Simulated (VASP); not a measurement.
# RbPO3 (Pnma): formation energy of a point defect, part 4 of 4

Aim: the formation energy and local structure of a point defect in RbPO3 (Pnma). The start is a computed cell from the Materials Project.

VASP 6.6.1, plane waves and PAW; the level of theory is named at each step.

So far. Step 2 (The host at zero pressure): The run ended after 10 ionic steps, 0.013 eV below its first step, once forces and stress met EDIFFG = -0.02. Step 4 (The perfect supercell): The perfect cell has a gap of 5.58 eV on this mesh, with its valence-band top at -1.983 eV, and charged states follow.

### 5. Reference P

This step: r2SCAN; plane waves and PAW (P) (VASP 6.6.1).

System of this step: P. Symmetry: Cmce, No. 64, orthorhombic system. The conventional cell has a = 3.295 Å, b = 10.930 Å, c = 4.544 Å, α = 90.00°, β = 90.00°, γ = 90.00°. Nearest to P lie 3 P at 2.20 to 2.25 Å.

The reference for P is its crystal, relaxed at the cutoff of the large cell.

File INCAR:

```
SYSTEM = P
PREC = Normal
ENCUT = 400
EDIFF = 1E-05
NELM = 120
ISMEAR = 0
SIGMA = 0.1
LREAL = Auto
ALGO = Normal
METAGGA = R2SCAN
LASPH = .TRUE.
NBANDS = 16
LORBIT = 11
LWAVE = .FALSE.
LCHARG = .FALSE.
KPAR = 4
IBRION = 2
NSW = 25
ISIF = 3
EDIFFG = -0.02
POTIM = 0.4
```

File POSCAR:

```
P
1.0
    1.6477431241     -5.4650377251      0.0000000000
    1.6477431241      5.4650377251      0.0000000000
    0.0000000000      0.0000000000      4.5436355900
P
4
Direct
    0.4041431300      0.5958568700      0.9111848300
    0.5958568700      0.4041431300      0.0888151700
    0.0958568700      0.9041431300      0.4111848300
    0.9041431300      0.0958568700      0.5888151700
```

File KPOINTS:

```
Automatic mesh
0
Gamma
8 8 6
0 0 0
```

Potentials, in the order of the species: P (PBE family, release 64).

On the command line:

```
$ mpirun -np 4 vasp_std
```

Log:

```text
[banner, memory and clock lines left out]
running    4 mpi-ranks, on    1 nodes
 distrk:  each k-point on    1 cores,    4 groups
 distr:  one band on    1 cores,    1 groups

 POSCAR found type information on POSCAR P
 POSCAR found :  1 types and       4 ions
|                                                                             |
|               ----> ADVICE to this user running VASP <----                  |
|                                                                             |
|     You have a (more or less) 'small supercell' and for smaller cells       |
|     it is recommended to use the reciprocal-space projection scheme!        |
|     The real-space optimization is not efficient for small cells and it     |
|     is also less accurate ...                                               |
|     Therefore, set LREAL=.FALSE. in the INCAR file.                         |
|                                                                             |

 [... a notice as in an earlier step ...]

 LDA part: xc-table for (None), standard interpolation
 POSCAR, INCAR and KPOINTS ok, starting setup
 FFT: planning ... GRIDC
 FFT: planning ... GRID_SOFT
 FFT: planning ... GRID
 WAVECAR not read
 entering main loop
       N       E                     dE             d eps       ncg     rms          rms(c)
DAV:   1     0.409761088209E+02    0.40976E+02   -0.74844E+03  2688   0.884E+02
DAV:   2    -0.362901022984E+02   -0.77266E+02   -0.74455E+02  3632   0.158E+02
DAV:   3    -0.397109445839E+02   -0.34208E+01   -0.34093E+01  3712   0.363E+01
DAV:   4    -0.397452438818E+02   -0.34299E-01   -0.34292E-01  3376   0.431E+00
DAV:   5    -0.397459749884E+02   -0.73111E-03   -0.73105E-03  3752   0.579E-01    0.115E+01
DAV:   6    -0.358984946089E+02    0.38475E+01   -0.45679E-01  3112   0.486E+00    0.764E+00
DAV:   7    -0.359215365060E+02   -0.23042E-01   -0.17838E-01  3288   0.277E+00    0.975E-01
DAV:   8    -0.359173659249E+02    0.41706E-02   -0.13610E-02  3288   0.747E-01    0.309E-01
DAV:   9    -0.359176965654E+02   -0.33064E-03   -0.10374E-03  3640   0.208E-01    0.991E-02
DAV:  10    -0.359177600846E+02   -0.63519E-04   -0.84604E-05  3360   0.647E-02    0.506E-02
DAV:  11    -0.359177836727E+02   -0.23588E-04   -0.35370E-05  3192   0.515E-02    0.113E-02
DAV:  12    -0.359177852049E+02   -0.15322E-05   -0.90163E-07  1880   0.699E-03
   1 F= -.35917785E+02 E0= -.35917757E+02  d E =-.359178E+02
 curvature:   0.00 expect dE= 0.000E+00 dE for cont linesearch  0.000E+00
 trial: gam= 0.00000 g(F)=  0.234E-04 g(S)=  0.753E-04 ort = 0.000E+00 (trialstep = 0.100E+01)
 search vector abs. value=  0.987E-04
 bond charge predicted
       N       E                     dE             d eps       ncg     rms          rms(c)
DAV:   1    -0.359179019495E+02   -0.11828E-03   -0.29967E-03  2744   0.278E-01    0.394E-02
DAV:   2    -0.359178800043E+02    0.21945E-04   -0.13946E-04  3560   0.785E-02    0.274E-02
DAV:   3    -0.359178649531E+02    0.15051E-04   -0.26863E-05  2768   0.289E-02    0.983E-03
DAV:   4    -0.359178629947E+02    0.19584E-05   -0.55333E-06  1512   0.153E-02
   2 F= -.35917863E+02 E0= -.35917834E+02  d E =-.777897E-04
 trial-energy change:   -0.000078  1 .order   -0.000080   -0.000099   -0.000061
 step:   2.5896(harm=  2.5896)  dis= 0.00110  next Energy=   -35.917913 (dE=-0.128E-03)
 reached required accuracy - stopping structural energy minimisation
```

Elapsed: 26 s, on 4 MPI ranks of Intel Xeon 6975P-C (Granite Rapids), shared host; peak memory 0.68 GiB.

Parts of OUTCAR (step 5):

```text
   k-points           NKPTS =     84   k-points in BZ     NKDIM =     84   number of bands    NBANDS=     16

   ENCUT  =  400.0 eV  29.40 Ry    5.42 a.u.   9.31  9.31  7.41*2*pi/ulx,y,z

   NELECT =      20.0000    total number of electrons

 E-fermi :   5.9119

 k-point     1 :       0.0000    0.0000    0.0000
  band No.  band energies     occupation
    ...
      6       0.6917      2.00000
      7       1.4520      2.00000
      8       2.8761      2.00000
      9       3.0151      2.00000
     10       4.5055      2.00000
     11       6.4803      0.00000
     12       7.0439      0.00000
     13       7.9377      0.00000
     14       8.7914      0.00000
     15      11.5095      0.00000
    ...

  Total       -0.0063026      0.0361110      0.0098215      0.0000000      0.0000000      0.0000000
  in kB       -0.1232639      0.7062485      0.1920871      0.0000000      0.0000000      0.0000000
  external PRESSURE =       0.2583572 kB  Pullay stress =       0.0000000 kB

 POSITION                                       TOTAL-FORCE (eV/Angst)
 -----------------------------------------------------------------------------------
      1.64815      1.04815      4.14002         0.000000     -0.017513     -0.003125
      1.64815     -1.04815      0.40377         0.000000      0.017513      0.003125
      1.64815      4.42134      1.86812         0.000000      0.017513     -0.003125
      1.64815     -4.42134      2.67567         0.000000     -0.017513      0.003125
 -----------------------------------------------------------------------------------
    total drift:                                0.000000      0.000000      0.000000

  FREE ENERGIE OF THE ION-ELECTRON SYSTEM (eV)
  ---------------------------------------------------
  free  energy   TOTEN  =       -35.9178629947 eV

  energy  without entropy=      -35.9178051808  energy(sigma->0) =      -35.91783409

[... 1 part as in an earlier step ...]

[... 15 further parts left out ...]
```

Little changed from the start: no atom moved by 0.005 Å and no cell edge by 0.1 %.

Numbers from this step:

| Item | Value |
| --- | --- |
| electronic cycles | 16 |
| electrons | 20 |
| free energy (TOTEN) | -35.92 eV |
| Fermi energy | 5.912 eV |
| gap on the k-mesh | 0.2550 eV |
| least direct gap on the k-mesh | 0.2550 eV |

The run ended after 2 ionic steps, 0.000 eV below its first step, once forces and stress met EDIFFG = -0.02.

Energy at zero smearing: -35.91783 eV.

### 6. Relaxing the defect, charge -1

This step: r2SCAN, spin-polarised, with small moments to start from; plane waves and PAW (Rb_pv, Ti, P, O) (VASP 6.6.1).

System of this step: Rb8TiP7O24 (Ti_P). The cell holds 40 atoms: 8 Rb, 1 Ti, 7 P and 24 O. Its edges and angles: a = 7.644 Å, b = 7.644 Å, c = 12.802 Å, α = 90.0°, β = 90.0°, γ = 72.9°. It derives from RbPO3 (RbPO3 (Pnma)). Nearest the centre at fractional (0.464, 0.786, 0.675): Ti9 at 0.04 Å, O29 at 1.45 Å, O40 at 1.49 Å, O17 at 1.57 Å, O20 at 1.60 Å, P12 at 2.99 Å, P11 at 2.99 Å, O18 at 3.00 Å. The cell carries charge −1.

Atoms within 3.3 Å of the defect's centre start slightly displaced, with symmetry off, so that a distortion can develop. The atoms relax at the host's fixed cell.

This cell carries charge -1, set by NELECT and balanced by a uniform background.

File INCAR:

```
SYSTEM = Rb8TiP7O24
PREC = Normal
ENCUT = 400
EDIFF = 1E-05
NELM = 120
ISMEAR = 0
SIGMA = 0.05
LREAL = Auto
ALGO = Normal
METAGGA = R2SCAN
LASPH = .TRUE.
NELECT = 240
ISPIN = 2
MAGMOM = 0 0 0 0 0 0 0 0 0.6 0 0 0 0 0 0 0 0.6 0 0 0 0 0 0 0 0 0 0 0 0.6 0 0 0 0 0 0 0 0 0 0 0.6
LMAXMIX = 4
LORBIT = 11
LWAVE = True
LCHARG = .TRUE.
NCORE = 4
IBRION = 2
NSW = 50
ISIF = 2
EDIFFG = -0.03
POTIM = 0.4
MAXMIX = 40
ISYM = 0
```

File POSCAR:

```
Rb8TiP7O24
1.0
    4.5415774581      6.1489439447      0.0000000000
   -4.5415774581      6.1489439447      0.0000000000
    0.0000000000      0.0000000000     12.8017428293
Rb Ti P O
8 1 7 24
Direct
    0.4889679900      0.2610320100      0.5957899300
    0.9889679900      0.7610320100      0.5957899300
    0.2389679900      0.5110320100      0.9042100700
    0.7389679900      0.0110320100      0.9042100700
    0.0110320100      0.2389679900      0.4042100700
    0.5110320100      0.7389679900      0.4042100700
    0.2610320100      0.9889679900      0.0957899300
    0.7610320100      0.4889679900      0.0957899300
    0.4667249000      0.7837337700      0.6736860600
    0.9635115700      0.2864884300      0.6754284000
    0.2096667100      0.0393127400      0.8241984700
    0.7158215300      0.5352257700      0.8254043900
    0.0364884300      0.7135115700      0.3245716000
    0.5364884300      0.2135115700      0.3245716000
    0.2864884300      0.4635115700      0.1754284000
    0.7864884300      0.9635115700      0.1754284000
    0.3023839200      0.9540323200      0.7130081500
    0.7892236100      0.4607546600      0.7137090600
    0.0432253300      0.2067746700      0.7878293400
    0.5426356400      0.7015871800      0.7862786900
    0.2067746700      0.5432253300      0.2878293400
    0.7067746700      0.0432253300      0.2878293400
    0.4567746700      0.2932253300      0.2121706600
    0.9567746700      0.7932253300      0.2121706600
    0.4039256100      0.1374933400      0.3794466900
    0.9039256100      0.6374933400      0.3794466900
    0.3625066600      0.5960743900      0.1205533100
    0.8625066600      0.0960743900      0.1205533100
    0.3848112500      0.6596834100      0.6219152300
    0.8874933400      0.1539256100      0.6205533100
    0.3460743900      0.1125066600      0.8794466900
    0.8460743900      0.6125066600      0.8794466900
    0.1539256100      0.3874933400      0.1205533100
    0.6539256100      0.8874933400      0.1205533100
    0.1125066600      0.8460743900      0.3794466900
    0.6125066600      0.3460743900      0.3794466900
    0.1374933400      0.9039256100      0.8794466900
    0.6374933400      0.4039256100      0.8794466900
    0.0960743900      0.3625066600      0.6205533100
    0.6005307800      0.8621667400      0.6232830800
```

File KPOINTS:

```
Automatic mesh
0
Gamma
2 2 1
0 0 0
```

PAW data sets: Rb_pv, Ti, P and O (PBE family, release 64).

On the command line:

```
$ mpirun -np 4 vasp_std
```

Log:

```text
[banner, memory and clock lines left out]
running    4 mpi-ranks, on    1 nodes
[...]
[... a notice as in an earlier step ...]

 LDA part: xc-table for (None), standard interpolation
 POSCAR, INCAR and KPOINTS ok, starting setup
[...]
entering main loop
       N       E                     dE             d eps       ncg     rms          rms(c)
DAV:   1     0.175761902139E+04    0.17576E+04   -0.10001E+05  2320   0.126E+03
DAV:   2    -0.292512389138E+03   -0.20501E+04   -0.19824E+04  2910   0.348E+02
DAV:   3    -0.521257411351E+03   -0.22875E+03   -0.22766E+03  2608   0.129E+02
DAV:   4    -0.526113320063E+03   -0.48559E+01   -0.48319E+01  2720   0.206E+01
DAV:   5    -0.526277557567E+03   -0.16424E+00   -0.16415E+00  3192   0.357E+00BRMIX: very serious problems
 the old and the new charge density differ
 old charge density:   239.00000 new  239.99996
    0.107E+02
DAV:   6    -0.414726044532E+03    0.11155E+03   -0.10762E+02  3208   0.373E+01    0.526E+01
DAV:   7    -0.417654728375E+03   -0.29287E+01   -0.55149E+01  3240   0.200E+01    0.201E+01
DAV:   8    -0.416974029055E+03    0.68070E+00   -0.62358E+00  2856   0.739E+00    0.104E+01
DAV:   9    -0.416974149225E+03   -0.12017E-03   -0.10105E+00  3168   0.297E+00    0.561E+00
[...]
DAV:  20    -0.416943738321E+03   -0.32361E-04   -0.75871E-06  1672   0.105E-02    0.628E-03
DAV:  21    -0.416943763369E+03   -0.25047E-04   -0.29732E-06  1640   0.695E-03    0.555E-03
DAV:  22    -0.416943771799E+03   -0.84302E-05   -0.13408E-06  1464   0.414E-03
   1 F= -.41694377E+03 E0= -.41694377E+03  d E =-.416944E+03  mag=    -0.0000
[...]
|     The electronic self-consistency was not achieved in the given           |
[... from here on, the cycles between the ionic steps are left out ...]
   2 F= -.37480941E+03 E0= -.37480128E+03  d E =0.421344E+02  mag=     0.1431
   3 F= -.42632233E+03 E0= -.42632233E+03  d E =-.937856E+01  mag=     0.0009
   4 F= -.42673479E+03 E0= -.42673479E+03  d E =-.979102E+01  mag=    -0.0001
   5 F= -.42687142E+03 E0= -.42687142E+03  d E =-.992765E+01  mag=    -0.0004
   6 F= -.42703980E+03 E0= -.42703980E+03  d E =-.168380E+00  mag=     0.0015
   7 F= -.42818279E+03 E0= -.42818279E+03  d E =-.131137E+01  mag=     0.0010
   8 F= -.42849550E+03 E0= -.42849550E+03  d E =-.312707E+00  mag=    -0.0010
   9 F= -.42851057E+03 E0= -.42851057E+03  d E =-.327778E+00  mag=     0.0002
  10 F= -.42871287E+03 E0= -.42871287E+03  d E =-.202302E+00  mag=     0.0004
  11 F= -.42871441E+03 E0= -.42871441E+03  d E =-.203845E+00  mag=     0.0001
  12 F= -.42887248E+03 E0= -.42887248E+03  d E =-.158062E+00  mag=    -0.0000
  13 F= -.42887273E+03 E0= -.42887273E+03  d E =-.158315E+00  mag=     0.0001
  14 F= -.42896990E+03 E0= -.42896990E+03  d E =-.971746E-01  mag=     0.0016
  15 F= -.42897258E+03 E0= -.42897258E+03  d E =-.998481E-01  mag=     0.0007
  16 F= -.42902981E+03 E0= -.42902981E+03  d E =-.572318E-01  mag=     0.0002
  17 F= -.42902971E+03 E0= -.42902971E+03  d E =-.571323E-01  mag=     0.0003
[...]
hard stop encountered!  aborting job ...
[...]
|     The electronic self-consistency was not achieved in the given           |
[...]
soft stop encountered!  aborting job ...
  18 F= -.42904978E+03 E0= -.42904978E+03  d E =-.209991E-12  mag=    -0.0302
 writing wavefunctions
 deleting file STOPCAR
```

Wall time 50 min (4 MPI ranks); peak memory 1.2 GiB.

The run was stopped at its time limit, so it gives no result of its own.

### 7. The defect cell, charge -2

This cell carries charge -2, set by NELECT and balanced by a uniform background.

INCAR: that of step 6 with these lines changed.

```diff
@@ -11,3 +11,3 @@
 LASPH = .TRUE.
-NELECT = 240
+NELECT = 241
 ISPIN = 2
@@ -17,3 +17,3 @@
 LWAVE = True
-LCHARG = .TRUE.
+LCHARG = .FALSE.
 NCORE = 4
```

POSCAR is that of step 6.

KPOINTS is that of step 6.

On the command line:

```
$ mpirun -np 4 vasp_std
```

Log:

```text
[... set-up lines as in an earlier step ...]
 entering main loop
       N       E                     dE             d eps       ncg     rms          rms(c)
DAV:   1     0.176981301258E+04    0.17698E+04   -0.10054E+05  2320   0.126E+03
DAV:   2    -0.288770770924E+03   -0.20586E+04   -0.19942E+04  2910   0.350E+02
DAV:   3    -0.518757877801E+03   -0.22999E+03   -0.22890E+03  2608   0.129E+02
DAV:   4    -0.523800746633E+03   -0.50429E+01   -0.50103E+01  2720   0.207E+01
DAV:   5    -0.523971333274E+03   -0.17059E+00   -0.17039E+00  3192   0.360E+00BRMIX: very serious problems
 the old and the new charge density differ
 old charge density:   239.00000 new  240.99996
    0.107E+02
DAV:   6    -0.410827963034E+03    0.11314E+03   -0.11027E+02  3224   0.376E+01    0.528E+01
DAV:   7    -0.413866777933E+03   -0.30388E+01   -0.55914E+01  3240   0.200E+01    0.202E+01
DAV:   8    -0.413220534310E+03    0.64624E+00   -0.63434E+00  2832   0.737E+00    0.103E+01
DAV:   9    -0.413235625138E+03   -0.15091E-01   -0.10378E+00  3184   0.298E+00    0.559E+00
[...]
DAV:  18    -0.413239649215E+03    0.35049E-04   -0.21815E-05  1824   0.157E-02    0.715E-03
DAV:  19    -0.413239633476E+03    0.15740E-04   -0.63395E-06  1680   0.962E-03    0.610E-03
DAV:  20    -0.413239635526E+03   -0.20500E-05   -0.33354E-06  1504   0.708E-03
   1 F= -.41323964E+03 E0= -.41323776E+03  d E =-.413240E+03  mag=     0.4638
[... from here on, the cycles between the ionic steps are left out ...]
   2 F= -.37814736E+03 E0= -.37814736E+03  d E =0.350923E+02  mag=    -3.0005
   3 F= -.42263495E+03 E0= -.42262822E+03  d E =-.939531E+01  mag=     0.4999
   4 F= -.42295103E+03 E0= -.42294228E+03  d E =-.971139E+01  mag=     0.4522
   5 F= -.42312350E+03 E0= -.42311405E+03  d E =-.988387E+01  mag=     0.4857
   6 F= -.42400047E+03 E0= -.42399371E+03  d E =-.876968E+00  mag=    -0.4989
   7 F= -.42480190E+03 E0= -.42479499E+03  d E =-.167840E+01  mag=    -0.5005
   8 F= -.42526193E+03 E0= -.42525497E+03  d E =-.460031E+00  mag=    -0.4990
   9 F= -.42526784E+03 E0= -.42526089E+03  d E =-.465934E+00  mag=    -0.5011
  10 F= -.42550468E+03 E0= -.42549788E+03  d E =-.236844E+00  mag=    -0.5011
  11 F= -.42550469E+03 E0= -.42549788E+03  d E =-.236849E+00  mag=    -0.5004
  12 F= -.42564073E+03 E0= -.42563449E+03  d E =-.136048E+00  mag=    -0.5019
  13 F= -.42564083E+03 E0= -.42563456E+03  d E =-.136141E+00  mag=    -0.5021
  14 F= -.42573616E+03 E0= -.42573046E+03  d E =-.953350E-01  mag=    -0.5110
  15 F= -.42573611E+03 E0= -.42573041E+03  d E =-.952851E-01  mag=    -0.5094
  16 F= -.42581301E+03 E0= -.42580748E+03  d E =-.768968E-01  mag=    -0.5134
  17 F= -.42581490E+03 E0= -.42580941E+03  d E =-.787932E-01  mag=    -0.5160
  18 F= -.42587912E+03 E0= -.42587363E+03  d E =-.642155E-01  mag=    -0.5317
  19 F= -.42588179E+03 E0= -.42587630E+03  d E =-.668873E-01  mag=    -0.5339
  20 F= -.42593025E+03 E0= -.42592472E+03  d E =-.484544E-01  mag=    -0.5527
  21 F= -.42593505E+03 E0= -.42592949E+03  d E =-.532574E-01  mag=    -0.5599
[...]
hard stop encountered!  aborting job ...
[...]
soft stop encountered!  aborting job ...
  22 F= -.42595088E+03 E0= -.42594536E+03  d E =-.110380E-01  mag=    -0.5558
 writing wavefunctions
 deleting file STOPCAR
```

It took 50 min on 4 MPI ranks; peak memory 1.1 GiB.

The run was stopped at its time limit, so it gives no result of its own.

### 8. Summary of results

| Quantity | Value |
| --- | --- |
| result | none |

**Reading.** The session ends without its result: «relax the defect» at charge -1 met its time limit; «relax the defect» at charge -2 met its time limit.

[Lines on the potential files, build, host, timing and source positions are cut from VASP's logs without a mark.]

[Logs are printed without paths, hosts, clocks, repeated set-up lines and the standing remarks that a program may print on its own settings, such as how far it seeks lower states.]

[Hosts, paths, dates, database ids (printed as entryN), source tags and the programs' standing remarks are cut or masked in the printed files.]

[In band tables of VASP the shares of atoms and orbitals are scaled to a sum of 1 inside the atoms' spheres.]

[Runs that stopped without an error message from VASP are left out.]
